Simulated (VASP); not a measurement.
A run of VASP 6.6.1 is set up as follows.

File INCAR:

```
SYSTEM = LaTl3
ALGO     = Normal         ! electronic algorithm
EDIFF    = 1E-8           ! SCF threshold, eV
ENCUT    = 520            ! plane-wave cutoff, eV
GGA      = PS             ! functional
ISIF     = 2              ! what is computed and relaxed
ISMEAR   = -1             ! smearing method
LASPH    = .True.         ! aspherical terms in the spheres
LCHARG   = .False.        ! write CHGCAR
LEFG     = .True.       
LREAL    = .False.        ! projectors in reciprocal space
LWAVE    = .False.        ! write WAVECAR
NBANDS   = 33             ! bands
NELM     = 60             ! most SCF steps
PREC     = Accurate       ! precision mode
SIGMA    = 0.05           ! smearing width, eV
```

The input KPOINTS:

```
k-points
0
Gamma
  8 8 8
  0 0 0
```

File POSCAR:

```
LaTl3
1.0
    4.7990000000      0.0000000000      0.0000000000
    0.0000000000      4.7990000000      0.0000000000
    0.0000000000      0.0000000000      4.7510100000
La Tl
1 3
Direct
    0.0000000000      0.0000000000      0.0000000000
    0.0000000000      0.5000000000      0.5000000000
    0.5000000000      0.0000000000      0.5000000000
    0.5000000000      0.5000000000      0.0000000000
```

Potentials or basis: VASP PAW PBE potentials, release 64 (La, Tl_d).

Command:

```bash
$ cat potpaw_PBE.64/La/POTCAR potpaw_PBE.64/Tl_d/POTCAR > POTCAR
$ mpirun -np 1 vasp_std > vasp.out
```

(1) What does it give for the pressure?

(2) Estimate the band gap on the k mesh.

Results:

(1) 0.3 GPa.

(2) zero (bands 25 and 26 overlap by 1.50 eV).

Caveat: the cell differs from its parent crystal (zz strain of -1 %); without QUAD_EFG the Cq values of the log hold for a quadrupole moment of 1 mb, not for the nuclei; the PAW data sets were made with another functional, which shifts forces and pressure a little; spin-orbit coupling is left out, which moves the levels of the heavy elements.

Timing: the VASP run behind this (4 atoms in its input) took 2.9 min (wall time) on one MPI rank of Intel Xeon Platinum 8488C (Sapphire Rapids). The host was shared, so the time is rough.
